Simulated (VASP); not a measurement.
# CuI (Marshite): the band gap up a ladder of functionals, part 7 of 8

How does the gap of CuI (Marshite) depend on the functional? LASPH is on for some levels and off for others; the table marks which. The start is a cell from a database of measured crystal structures.

VASP 6.6.1, plane waves and PAW; the level of theory is named at each step.

So far, least gap on mesh and path (eV): step 2 (bands, level LDA, k 4×4×4) 0.978; step 8 (bands, level HSE06, k 4×4×4) 2.61; step 10 (bands, level PBE-EpsX, k 4×4×4) 2.47; step 11 (bands, level PBE0, k 4×4×4) 3.29; step 12 (bands, level HSE03, k 4×4×4) 2.38.

The database entry behind the starting cell differs from later determinations by our own check (about 0.15 % long (mineral sample)), so it need not match the best structure at ambient conditions.

### Step 13. Bands with r2SCAN0, k 4×4×4

This step: r2SCAN0; plane waves and PAW (Cu, I) (VASP 6.6.1).

r2SCAN0 replaces a quarter of the r2SCAN exchange by unscreened exact exchange.

Input file INCAR:

```
SYSTEM = CuI
PREC = Accurate
ENCUT = 400
EDIFF = 1E-06
NELM = 100
ISMEAR = 0
SIGMA = 0.02
LREAL = .FALSE.
ALGO = Normal
LHFCALC = .TRUE.
AEXX = 0.25
METAGGA = R2SCAN
LASPH = .TRUE.
NBANDS = 15
PRECFOCK = Fast
HFRCUT = -1
LORBIT = 11
LWAVE = .FALSE.
LCHARG = .FALSE.
KPAR = 4
```

Input file POSCAR:

```
CuI
1.0
    0.0000000000      3.0315000000      3.0315000000
    3.0315000000      0.0000000000      3.0315000000
    3.0315000000      3.0315000000      0.0000000000
Cu I
1 1
Direct
    0.2500000000      0.2500000000      0.2500000000
    0.0000000000      0.0000000000      0.0000000000
```

Input file KPOINTS:

```
Automatic mesh
0
Gamma
4 4 4
0 0 0
```

Input file KPOINTS_OPT:

```
Line mode
6
Line-mode
Reciprocal
  0.00000000   0.00000000   0.00000000 GAMMA
  0.50000000   0.00000000   0.50000000 X

  0.50000000   0.00000000   0.50000000 X
  0.50000000   0.25000000   0.75000000 W

  0.50000000   0.25000000   0.75000000 W
  0.37500000   0.37500000   0.75000000 K

  0.37500000   0.37500000   0.75000000 K
  0.00000000   0.00000000   0.00000000 GAMMA

  0.00000000   0.00000000   0.00000000 GAMMA
  0.50000000   0.50000000   0.50000000 L

  0.50000000   0.50000000   0.50000000 L
  0.62500000   0.25000000   0.62500000 U

  0.62500000   0.25000000   0.62500000 U
  0.50000000   0.25000000   0.75000000 W

  0.50000000   0.25000000   0.75000000 W
  0.50000000   0.50000000   0.50000000 L

  0.50000000   0.50000000   0.50000000 L
  0.37500000   0.37500000   0.75000000 K

  0.62500000   0.25000000   0.62500000 U
  0.50000000   0.00000000   0.50000000 X
```

The projector-augmented-wave data sets are Cu and I (PBE family, release 64).

Run with:

```console
$ mpirun -np 4 vasp_std
```

Numbers of over 12 decimals in the logs are rounded to 6 here.

Log:

```text
[banner, memory and clock lines left out]
running    4 mpi-ranks, on    1 nodes
[...]
[... a notice as in an earlier step ...]

 LDA part: xc-table for (None), standard interpolation
 found WAVECAR, reading the header
 POSCAR, INCAR and KPOINTS ok, starting setup
[...]
HFRCUT set to (new)   9.477592
 reading WAVECAR
 the WAVECAR file was read successfully
 initial charge from wavefunction
 entering main loop
       N       E                     dE             d eps       ncg     rms          rms(c)
DAV:   1    -0.300320634543E+02   -0.30032E+02   -0.13852E+00   306   0.399E+01    0.350E+00
DAV:   2    -0.299237573462E+02    0.10831E+00   -0.82996E-01   303   0.346E+01    0.336E+00
DAV:   3    -0.299494454507E+02   -0.25688E-01   -0.71968E-02   337   0.309E+00    0.242E+00
DAV:   4    -0.299467866958E+02    0.26588E-02   -0.11547E-02   303   0.429E+00    0.138E+00
[...]
DAV:   8    -0.299469079333E+02    0.46984E-05   -0.88707E-06   365   0.799E-02    0.166E-01
DAV:   9    -0.299469066704E+02    0.12629E-05   -0.30377E-06   289   0.192E-02    0.100E-01
DAV:  10    -0.299469059038E+02    0.76665E-06   -0.54889E-07   183   0.141E-02
   1 F= -.29946906E+02 E0= -.29946906E+02  d E =-.731191E-19
 Start KPOINTS_OPT (optional k-point list driver)
k-point batch [1-8\60]
       N       E                     dE             ncg
DAV:   1     0.842523907620E+03   -0.18563E+04      240
DAV:   2    -0.908121269958E+02   -0.93334E+03      240
DAV:   3    -0.158084335359E+03   -0.67272E+02      331
DAV:   4    -0.160272555913E+03   -0.21882E+01      318
DAV:   5    -0.160352549237E+03   -0.79993E-01      394
DAV:   6    -0.160353470889E+03   -0.92165E-03      353
DAV:   7    -0.160353483431E+03   -0.12542E-04      372
DAV:   8    -0.160353483607E+03   -0.17659E-06      274
[...]
k-point batch [57-60\60]
       N       E                     dE             ncg
DAV:   1     0.249438110662E+04   -0.17604E+04      120
DAV:   2     0.205306987874E+04   -0.44131E+03      120
DAV:   3     0.202306309979E+04   -0.30007E+02      176
DAV:   4     0.202219352349E+04   -0.86958E+00      169
DAV:   5     0.202215837039E+04   -0.35153E-01      201
DAV:   6     0.202215795422E+04   -0.41617E-03      169
DAV:   7     0.202215794859E+04   -0.56285E-05      208
DAV:   8     0.202215794852E+04   -0.78047E-07      144
```

Run time: 84 s. Hardware: 4 MPI ranks of Intel Xeon 6975P-C (Granite Rapids), shared host; peak memory 0.69 GiB; 5.6 min of CPU time.

From OUTCAR (step 13):

```text
 POSITION                                       TOTAL-FORCE (eV/Angst)
 -----------------------------------------------------------------------------------
      1.51575      1.51575      1.51575         0.000000      0.000000     -0.000000
      0.00000      0.00000      0.00000        -0.000000     -0.000000      0.000000
 -----------------------------------------------------------------------------------
    total drift:                               -0.000149     -0.000097     -0.000114

  FREE ENERGIE OF THE ION-ELECTRON SYSTEM (eV)
  ---------------------------------------------------
  free  energy   TOTEN  =       -29.9469059038 eV

  energy  without entropy=      -29.9469059038  energy(sigma->0) =      -29.94690590

[... 2 parts as in an earlier step ...]

[... 1 further part left out ...]
[key lines of the parts left out:]
E-fermi :   3.0839
```

The electronic bands at the labelled points (eV, zero at the valence-band top; v1 is the highest filled band, c1 the lowest empty one):

```
          point     v4     v3     v2     v1    c1    c2     c3     c4
              Γ  -2.52   0.00   0.00   0.00  3.60  7.32   7.32   7.32
0.60 of the way  -2.47  -1.67  -1.37  -1.37  5.28  5.72   9.71  10.11
              X  -2.44  -2.31  -1.98  -1.98  4.74  5.20  12.02  12.78
0.60 of the way  -2.48  -2.40  -2.16  -1.77  5.76  6.18   9.97  10.04
              W  -2.43  -2.40  -2.28  -1.72  6.76  7.18   8.58   8.66
0.40 of the way  -2.49  -2.35  -2.19  -1.69  6.14  7.08   8.98   9.33
              K  -2.50  -2.34  -2.03  -1.61  5.31  7.03  10.06  10.51
0.60 of the way  -2.50  -1.45  -0.95  -0.29  5.28  7.05   7.89   8.09
              Γ  -2.52   0.00   0.00   0.00  3.60  7.32   7.32   7.32
0.40 of the way  -2.53  -1.31  -0.31  -0.31  4.66  7.45   7.80   7.80
              L  -2.49  -2.45  -0.85  -0.85  4.59  7.80   7.80   9.72
0.40 of the way  -2.50  -2.41  -1.37  -1.05  5.38  7.19   8.40   9.85
              U  -2.50  -2.34  -2.03  -1.61  5.31  7.03  10.06  10.51
0.40 of the way  -2.50  -2.34  -2.11  -1.66  5.71  7.05   9.44   9.77
              W  -2.43  -2.40  -2.28  -1.72  6.76  7.18   8.58   8.66
0.40 of the way  -2.51  -2.36  -1.86  -1.41  6.32  6.82   8.64  10.05
              L  -2.49  -2.45  -0.85  -0.85  4.59  7.80   7.80   9.72
0.40 of the way  -2.50  -2.41  -1.37  -1.05  5.38  7.19   8.40   9.85
              K  -2.50  -2.34  -2.03  -1.61  5.31  7.03  10.06  10.51
      jump to U  -2.50  -2.34  -2.03  -1.61  5.31  7.03  10.06  10.51
0.60 of the way  -2.45  -2.38  -1.98  -1.92  4.92  5.49  11.39  12.04
              X  -2.44  -2.31  -1.98  -1.98  4.74  5.20  12.02  12.78
```

Of the projections kept (Cu, I), the largest for each band there; the rest of the weight can lie on other orbitals:

```csv
point,v4,v3,v2,v1,c1,c2,c3,c4
Γ,Cu 1.00,Cu 0.57,Cu 0.57,Cu 0.57,Cu 0.53,Cu 0.59,Cu 0.59,Cu 0.59
X,Cu 1.00,Cu 0.97,Cu 0.85,Cu 0.85,Cu 0.61,Cu 0.68,I 0.74,I 0.52
W,Cu 0.91,Cu 0.99,Cu 0.99,Cu 0.89,I 0.66,Cu 0.52,Cu 0.55,I 0.61
K,Cu 1.00,Cu 0.98,Cu 0.93,Cu 0.78,Cu 0.63,I 0.54,I 0.69,I 0.63
Γ,Cu 1.00,Cu 0.57,Cu 0.57,Cu 0.57,Cu 0.53,Cu 0.59,Cu 0.59,Cu 0.59
L,Cu 1.00,Cu 0.99,Cu 0.64,Cu 0.64,Cu 0.64,Cu 0.53,Cu 0.53,I 0.72
```

The gap is 3.60 eV, direct at Γ. Against LDA that is +2.62 eV; this run took 10 times the core time, on fewer points of the path.

### Step 14. Bands with PBE + SOC

This step: PBE, spin-orbit coupling; plane waves and PAW (Cu, I) (VASP 6.6.1).

Spin-orbit coupling needs spinors and the noncollinear program, where each band holds one electron.

Input file INCAR:

```
SYSTEM = CuI
PREC = Accurate
ENCUT = 400
EDIFF = 1E-06
NELM = 100
ISMEAR = 0
SIGMA = 0.02
LREAL = .FALSE.
ALGO = Normal
GGA = PE
LNONCOLLINEAR = .TRUE.
MAGMOM = 0 0 0 0 0 0
NBANDS = 30
GGA_COMPAT = .FALSE.
LASPH = .TRUE.
LSORBIT = .TRUE.
LMAXMIX = 4
LORBIT = 11
LWAVE = .FALSE.
LCHARG = .FALSE.
KPAR = 4
```

POSCAR is that of step 13.

Input file KPOINTS:

```
Automatic mesh
0
Gamma
6 6 6
0 0 0
```

KPOINTS_OPT: that of step 13 with these lines changed.

```diff
@@ -1,3 +1,3 @@
 Line mode
-6
+16
 Line-mode
```

Run with:

```console
$ mpirun -np 4 vasp_ncl
```

Log:

```text
[... set-up lines as in an earlier step ...]
 entering main loop
       N       E                     dE             d eps       ncg     rms          rms(c)
DAV:   1     0.124925987808E+03    0.12493E+03   -0.60578E+03  1320   0.105E+03
DAV:   2     0.606065709870E+01   -0.11887E+03   -0.11014E+03  1380   0.256E+02
DAV:   3    -0.535583752075E+01   -0.11416E+02   -0.11126E+02  1678   0.966E+01
DAV:   4    -0.589031653148E+01   -0.53448E+00   -0.53344E+00  1816   0.194E+01
[...]
DAV:  11    -0.569026580824E+01   -0.10468E-03   -0.50945E-04  1926   0.308E-01    0.109E-01
DAV:  12    -0.569026748356E+01   -0.16753E-05   -0.39324E-05  1952   0.158E-01    0.557E-02
DAV:  13    -0.569026721491E+01    0.26865E-06   -0.32540E-06  1968   0.306E-02
   1 F= -.56902672E+01 E0= -.56902672E+01  d E =-.524898E-19  mag=    -0.0000     0.0000     0.0000
 Start KPOINTS_OPT (optional k-point list driver)
k-point batch [1-22\160]
       N       E                     dE             ncg
DAV:   1     0.316456954778E+04   -0.35698E+04     1320
DAV:   2     0.583604395254E+03   -0.25810E+04     1338
DAV:   3     0.323069468242E+03   -0.26053E+03     1680
DAV:   4     0.310685967476E+03   -0.12384E+02     1870
DAV:   5     0.310212272427E+03   -0.47370E+00     1916
DAV:   6     0.310203135535E+03   -0.91369E-02     1806
DAV:   7     0.310202977928E+03   -0.15761E-03     1928
DAV:   8     0.310202974975E+03   -0.29525E-05     1610
DAV:   9     0.310202974872E+03   -0.10291E-06     1156
[...]
k-point batch [155-160\160]
       N       E                     dE             ncg
DAV:   1     0.888578476824E+04   -0.22747E+04      360
DAV:   2     0.820484156587E+04   -0.68094E+03      360
DAV:   3     0.813976891932E+04   -0.65073E+02      464
DAV:   4     0.813692242456E+04   -0.28465E+01      568
DAV:   5     0.813683762664E+04   -0.84798E-01      516
DAV:   6     0.813683619475E+04   -0.14319E-02      496
DAV:   7     0.813683616503E+04   -0.29728E-04      556
DAV:   8     0.813683616443E+04   -0.59193E-06      480
```

Elapsed: 36 s, on 4 MPI ranks; peak memory 1.1 GiB; 2.3 min of CPU time.

Parts of OUTCAR (step 14):

```text
  Total        0.1793822      0.1793822      0.1793822     -0.0000000     -0.0000000      0.0000000
  in kB        5.1580709      5.1580709      5.1580709     -0.0000000     -0.0000000      0.0000000
  external PRESSURE =       5.1580709 kB  Pullay stress =       0.0000000 kB

 POSITION                                       TOTAL-FORCE (eV/Angst)
 -----------------------------------------------------------------------------------
      1.51575      1.51575      1.51575         0.000000      0.000000      0.000000
      0.00000      0.00000      0.00000        -0.000000     -0.000000     -0.000000
 -----------------------------------------------------------------------------------
    total drift:                                0.000001      0.000001      0.000001

  FREE ENERGIE OF THE ION-ELECTRON SYSTEM (eV)
  ---------------------------------------------------
  free  energy   TOTEN  =        -5.6902672149 eV

  energy  without entropy=       -5.6902672149  energy(sigma->0) =       -5.69026721

 magnetization (x)
# of ion       s       p       d       tot
------------------------------------------
    1       -0.000   0.000  -0.000   0.000
    2       -0.000  -0.000   0.000  -0.000
--------------------------------------------------
tot         -0.000  -0.000  -0.000  -0.000

 magnetization (y)
# of ion       s       p       d       tot
------------------------------------------
    1        0.000   0.000   0.000   0.000
    2       -0.000   0.000   0.000   0.000
--------------------------------------------------
tot          0.000   0.000   0.000   0.000

 magnetization (z)
# of ion       s       p       d       tot
------------------------------------------
    1       -0.000  -0.000   0.000  -0.000
    2        0.000   0.000   0.000   0.000
--------------------------------------------------
tot         -0.000   0.000   0.000   0.000

[... 1 part as in an earlier step ...]

[... 2 further parts left out ...]
[key lines of the parts left out:]
E-fermi :   4.7088
```

LASPH is switched on together with spin-orbit coupling, so the change from the scalar run holds both.

The electronic bands at the labelled points (eV, zero at the valence-band top; v1 is the highest filled band, c1 the lowest empty one):

| point | v4 | v3 | v2 | v1 | c1 | c2 | c3 | c4 |
| --- | --- | --- | --- | --- | --- | --- | --- | --- |
| Γ | 0.00 | 0.00 | 0.00 | 0.00 | 0.98 | 0.98 | 4.67 | 4.67 |
| 0.53 of the way | -1.17 | -1.17 | -1.03 | -1.03 | 3.02 | 3.02 | 3.23 | 3.23 |
| X | -1.69 | -1.69 | -1.56 | -1.56 | 2.56 | 2.56 | 2.74 | 2.74 |
| 0.53 of the way | -1.73 | -1.70 | -1.50 | -1.42 | 3.26 | 3.33 | 3.39 | 3.50 |
| W | -1.74 | -1.73 | -1.44 | -1.35 | 4.10 | 4.49 | 4.49 | 4.55 |
| 0.47 of the way | -1.78 | -1.66 | -1.43 | -1.34 | 3.49 | 3.62 | 4.39 | 4.58 |
| K | -1.76 | -1.58 | -1.42 | -1.34 | 2.93 | 2.94 | 4.36 | 4.55 |
| 0.53 of the way | -1.17 | -1.10 | -0.51 | -0.46 | 2.77 | 2.92 | 4.68 | 4.75 |
| Γ | 0.00 | 0.00 | 0.00 | 0.00 | 0.98 | 0.98 | 4.67 | 4.67 |
| 0.47 of the way | -0.58 | -0.58 | -0.41 | -0.34 | 2.10 | 2.10 | 5.13 | 5.13 |
| L | -0.91 | -0.91 | -0.79 | -0.79 | 2.00 | 2.00 | 5.24 | 5.24 |
| 0.47 of the way | -1.33 | -1.30 | -1.07 | -1.03 | 2.87 | 2.97 | 4.69 | 4.73 |
| U | -1.76 | -1.58 | -1.42 | -1.34 | 2.93 | 2.94 | 4.36 | 4.55 |
| 0.47 of the way | -1.78 | -1.65 | -1.43 | -1.34 | 3.37 | 3.48 | 4.38 | 4.58 |
| W | -1.74 | -1.73 | -1.44 | -1.35 | 4.10 | 4.49 | 4.49 | 4.55 |
| 0.47 of the way | -1.52 | -1.45 | -1.21 | -1.15 | 3.34 | 3.52 | 4.49 | 4.50 |
| L | -0.91 | -0.91 | -0.79 | -0.79 | 2.00 | 2.00 | 5.24 | 5.24 |
| 0.47 of the way | -1.33 | -1.30 | -1.07 | -1.03 | 2.87 | 2.97 | 4.69 | 4.73 |
| K | -1.76 | -1.58 | -1.42 | -1.34 | 2.93 | 2.94 | 4.36 | 4.55 |
| jump to U | -1.76 | -1.58 | -1.42 | -1.34 | 2.93 | 2.94 | 4.36 | 4.55 |
| 0.53 of the way | -1.77 | -1.62 | -1.54 | -1.50 | 2.70 | 2.71 | 3.12 | 3.21 |
| X | -1.69 | -1.69 | -1.56 | -1.56 | 2.56 | 2.56 | 2.74 | 2.74 |

Of the projections kept (Cu, I), the largest for each band there; the rest of the weight can lie on other orbitals:

| point | v4 | v3 | v2 | v1 | c1 | c2 | c3 | c4 |
| --- | --- | --- | --- | --- | --- | --- | --- | --- |
| Γ | Cu 0.63 | Cu 0.63 | Cu 0.63 | Cu 0.63 | Cu 0.57 | Cu 0.57 | Cu 0.62 | Cu 0.62 |
| X | Cu 0.95 | Cu 0.95 | Cu 0.93 | Cu 0.93 | Cu 0.65 | Cu 0.65 | Cu 0.67 | Cu 0.67 |
| W | Cu 0.98 | Cu 0.99 | Cu 0.94 | Cu 0.95 | Cu 0.51 | I 0.63 | I 0.52 | I 0.62 |
| K | Cu 0.95 | Cu 0.98 | Cu 0.89 | Cu 0.90 | Cu 0.65 | Cu 0.65 | I 0.55 | I 0.57 |
| Γ | Cu 0.63 | Cu 0.63 | Cu 0.63 | Cu 0.63 | Cu 0.57 | Cu 0.57 | Cu 0.62 | Cu 0.62 |
| L | Cu 0.81 | Cu 0.81 | Cu 0.71 | Cu 0.71 | Cu 0.65 | Cu 0.65 | Cu 0.56 | Cu 0.56 |

The gap is 0.98 eV, direct at Γ. Against PBE that is -0.15 eV, on another mesh; this run took 4.4 times the core time.

### Step 15. Starting orbitals for the hybrid with PBE + SOC

Again a semilocal start for the hybrid that follows.

INCAR: that of step 14 with these lines changed.

```diff
@@ -3,3 +3,3 @@
 ENCUT = 400
-EDIFF = 1E-06
+EDIFF = 1E-05
 NELM = 100
@@ -18,3 +18,3 @@
 LORBIT = 11
-LWAVE = .FALSE.
+LWAVE = .TRUE.
 LCHARG = .FALSE.
```

POSCAR is that of step 14.

Input file KPOINTS:

```
Automatic mesh
0
Gamma
4 4 4
0 0 0
```

Run with:

```console
$ mpirun -np 4 vasp_ncl
```

Log:

```text
[... set-up lines as in an earlier step ...]
 entering main loop
       N       E                     dE             d eps       ncg     rms          rms(c)
DAV:   1     0.124848078494E+03    0.12485E+03   -0.59722E+03   600   0.104E+03
DAV:   2     0.605335803066E+01   -0.11879E+03   -0.11018E+03   630   0.259E+02
DAV:   3    -0.531862815092E+01   -0.11372E+02   -0.11076E+02   754   0.966E+01
DAV:   4    -0.585761157840E+01   -0.53898E+00   -0.53782E+00   806   0.195E+01
DAV:   5    -0.587362888524E+01   -0.16017E-01   -0.16016E-01   886   0.318E+00    0.618E+00
DAV:   6    -0.579048653822E+01    0.83142E-01   -0.26150E+00   740   0.457E+01    0.395E+00
DAV:   7    -0.565774109339E+01    0.13275E+00   -0.66477E-01   750   0.276E+01    0.231E+00
DAV:   8    -0.566201328135E+01   -0.42722E-02   -0.50067E-02   960   0.368E+00    0.999E-01
DAV:   9    -0.565838005014E+01    0.36332E-02   -0.86790E-03   834   0.278E+00    0.264E-01
DAV:  10    -0.565798179602E+01    0.39825E-03   -0.19670E-03   940   0.107E+00    0.161E-01
DAV:  11    -0.565810694715E+01   -0.12515E-03   -0.49967E-04   826   0.275E-01    0.120E-01
DAV:  12    -0.565810874144E+01   -0.17943E-05   -0.25983E-05   728   0.129E-01
   1 F= -.56581087E+01 E0= -.56581087E+01  d E =-.100669E-22  mag=     0.0000     0.0000     0.0000
 writing wavefunctions
```

Run time: 6.8 s. Hardware: 4 MPI ranks; peak memory 0.94 GiB.

OUTCAR, selected parts (step 15):

```text
   k-points           NKPTS =     10   k-points in BZ     NKDIM =     10   number of bands    NBANDS=     30

   NELECT =      18.0000    total number of electrons

 E-fermi :   4.7364

 k-point     1 :       0.0000    0.0000    0.0000
  band No.  band energies     occupation
    ...
     14       4.1880      1.00000
     15       4.6022      1.00000
     16       4.6022      1.00000
     17       4.6022      1.00000
     18       4.6022      1.00000
     19       5.5821      0.00000
     20       5.5821      0.00000
     21       9.2619      0.00000
     22       9.2619      0.00000
     23       9.3275      0.00000
    ...

  Total        0.2537389      0.2537389      0.2537389      0.0000000      0.0000000      0.0000000
  in kB        7.2961691      7.2961691      7.2961691      0.0000000      0.0000000      0.0000000
  external PRESSURE =       7.2961691 kB  Pullay stress =       0.0000000 kB

  FREE ENERGIE OF THE ION-ELECTRON SYSTEM (eV)
  ---------------------------------------------------
  free  energy   TOTEN  =        -5.6581087414 eV

  energy  without entropy=       -5.6581087414  energy(sigma->0) =       -5.65810874

 Spin-Orbit-Coupling matrix elements
 Ion:    1  E_soc:     -0.0099852
 Ion:    2  E_soc:     -0.2524922

 magnetization (x)
# of ion       s       p       d       tot
------------------------------------------
    1        0.000  -0.000  -0.000   0.000
    2        0.000   0.000  -0.000   0.000
--------------------------------------------------
tot          0.000   0.000  -0.000   0.000

 magnetization (y)
# of ion       s       p       d       tot
------------------------------------------
    1        0.000   0.000   0.000   0.000
    2        0.000   0.000   0.000   0.000
--------------------------------------------------
tot          0.000   0.000   0.000   0.000

 magnetization (z)
# of ion       s       p       d       tot
------------------------------------------
    1       -0.000  -0.000  -0.000  -0.000
    2       -0.000  -0.000   0.000  -0.000
--------------------------------------------------
tot         -0.000  -0.000  -0.000  -0.000

[... 7 parts as in an earlier step ...]

[... 10 further parts left out ...]
```

Numbers from this step:

| Quantity | Value |
| --- | --- |
| SCF cycles | 12 |
| irreducible k-points | 10 |
| free energy (TOTEN) | -5.658 eV |
| Fermi energy | 4.736 eV |
| pressure | 0.7296 GPa |
| gap on the k-mesh | 0.9799 eV |
| least direct gap on the k-mesh | 0.9799 eV |

On-site spin-orbit energy by atom:

```
atom  on-site spin-orbit energy (eV)
 Cu1                          -0.010
  I2                          -0.252
```

The run ends at a pressure of 0.73 GPa.

(Part 7 of 8 ends here.)

[Lines on the potential files, build, host, timing and source positions are cut from VASP's logs without a mark.]

[Logs are printed without paths, hosts, clocks, repeated set-up lines and the standing remarks that a program may print on its own settings, such as how far it seeks lower states.]

[Hosts, paths, dates, database ids (printed as entryN), source tags and the programs' standing remarks are cut or masked in the printed files.]

[A measured line is paired with the nearest computed mode of its activity, which favours agreement.]

[In band tables of VASP the shares of atoms and orbitals are scaled to a sum of 1 inside the atoms' spheres.]
